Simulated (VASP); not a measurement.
# MgTi under changes of volume

One of the cells (20.077 Å³/atom); the others are scaled copies at fixed shape and fractional positions:

```xyz
8
Lattice="4.8685 0.0000 0.0000 0.0000 6.2518 0.0000 0.0000 0.0000 5.2769" Properties=species:S:1:pos:R:3 pbc="T T T"
Ti    2.4343    4.9128    4.5062
Ti    2.4343    1.3390    4.5062
Ti    2.4343    0.0000    1.6591
Ti    0.0000    0.0000    5.2457
Mg    2.4343    3.1259    1.7971
Mg    0.0000    4.7881    2.6283
Mg    0.0000    3.1259    5.1723
Mg    0.0000    1.4636    2.6283
```

The cell comes from a database or a generator and needn't be the stable form of this composition.

```yaml
Program: VASP 6.6.1
Functional: PBE
Potentials_or_basis: VASP PAW PBE potentials, release 64 (Ti_sv, Mg)
Cutoff: 520 eV
k_mesh: 6 × 5 × 5
Occupations: fermi-dirac, width 0.05 eV
Spin: no spin polarisation
```

```tsv
volume (Å³/atom)	energy over the lowest point (meV/atom)	pressure (GPa)	largest force (eV/Å)
18.502	15.44	4.8	0.211
18.896	?	?	?
19.289	0.34	1.5	0.062
20.077	0.00	-1.2	0.126
20.470	4.56	-2.4	0.201
20.864	11.90	-3.5	0.272
```

**Question.** What does the run at 18.896 Å³/atom give?

**Answer.** Energy over the lowest point 5.87 meV/atom; pressure 3.0 GPa; largest force 0.121 eV/Å.

Worked out: A Birch-Murnaghan fit of order 3 (a polynomial in V^(-2/3)) to the other rows has its minimum at 19.70 Å³/atom with B0 = V·E''(V) = 68 GPa and B' = 3.7 at fixed shape and positions, which overstates the stiffness. It gives 5.86 meV/atom at 18.896 Å³/atom, against the run's 5.87, and -dE/dV = 3.0 GPa, against 3.0.

Energies are extrapolated to zero smearing.

Timing: 6 timed runs behind this (PBE equation of state; inputs of 8 atoms) took 4.1 to 4.9 min of wall time each (median 4.3 min), on one MPI rank of Intel Xeon Platinum 8259CL (Skylake/Cascade Lake). Launch command: `mpirun -np 1 vasp_std > vasp.out`. The hosts were shared with other jobs.
